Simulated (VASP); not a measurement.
Set up this calculation in VASP 6.6.1, as the native input.

* Task: single point
* Functional: PBEsol
* Dispersion: D3(BJ)
* Potentials or basis: VASP PAW PBE potentials, release 64 (Sb, As)
* Cutoff: 500 eV
* k mesh: 6 × 6 × 6
* Occupations: fermi-dirac, width 0.1 eV
* Spin: no spin polarisation
* Dipole correction: no
* Further INCAR settings: ALGO = Normal; EDIFF = 1e-06; NBANDS = 12

The structure of SbAs lies in POSCAR:

```
SbAs
1.0
    2.0008286160      1.1551789400      3.4445992689
   -2.0008286160      1.1551789400      3.4445992689
    0.0000000000     -2.3103578801      3.4445992689
Sb As
1 1
Direct
    0.2349300524      0.2349300524      0.2349300524
    0.7650699476      0.7650699476      0.7650699476
```

The input as run:

INCAR

```
PREC = Accurate
ENCUT = 500
EDIFF = 1E-6
ISMEAR = -1
SIGMA = 0.1
LREAL = F
LASPH = T
NELM = 120
ALGO = Normal
ISIF = 2
LWAVE = F
LCHARG = T
GGA = PS
IVDW = 12
LELF = T
LVHAR = T
NBANDS = 12
GGA_COMPAT = F
```

KPOINTS

```
Automatic mesh
0
Gamma
  6 6 6
```

Potentials or basis: VASP PAW PBE potentials, release 64 (Sb, As).

The run is started by

```console
$ cat potpaw_PBE.64/Sb/POTCAR potpaw_PBE.64/As/POTCAR > POTCAR
$ mpirun -np 1 vasp_std > vasp.out
```

Results of the run:

The pressure is 0.3 GPa and the largest force is 0.053 eV/Å. The band gap on the k mesh is zero (bands 5 and 6 overlap by 0.36 eV) and the dispersion energy per atom is -0.443 eV.

Caveat: semilocal functionals underestimate gaps, and a narrow one can read as zero; the PAW data sets were made with another functional, which shifts forces and pressure a little; spin-orbit coupling is left out, which moves the levels of the heavy elements.

Wall time 19 s on 1 thread of Intel Xeon 8481C, on a shared host, peak memory 0.18 GiB.
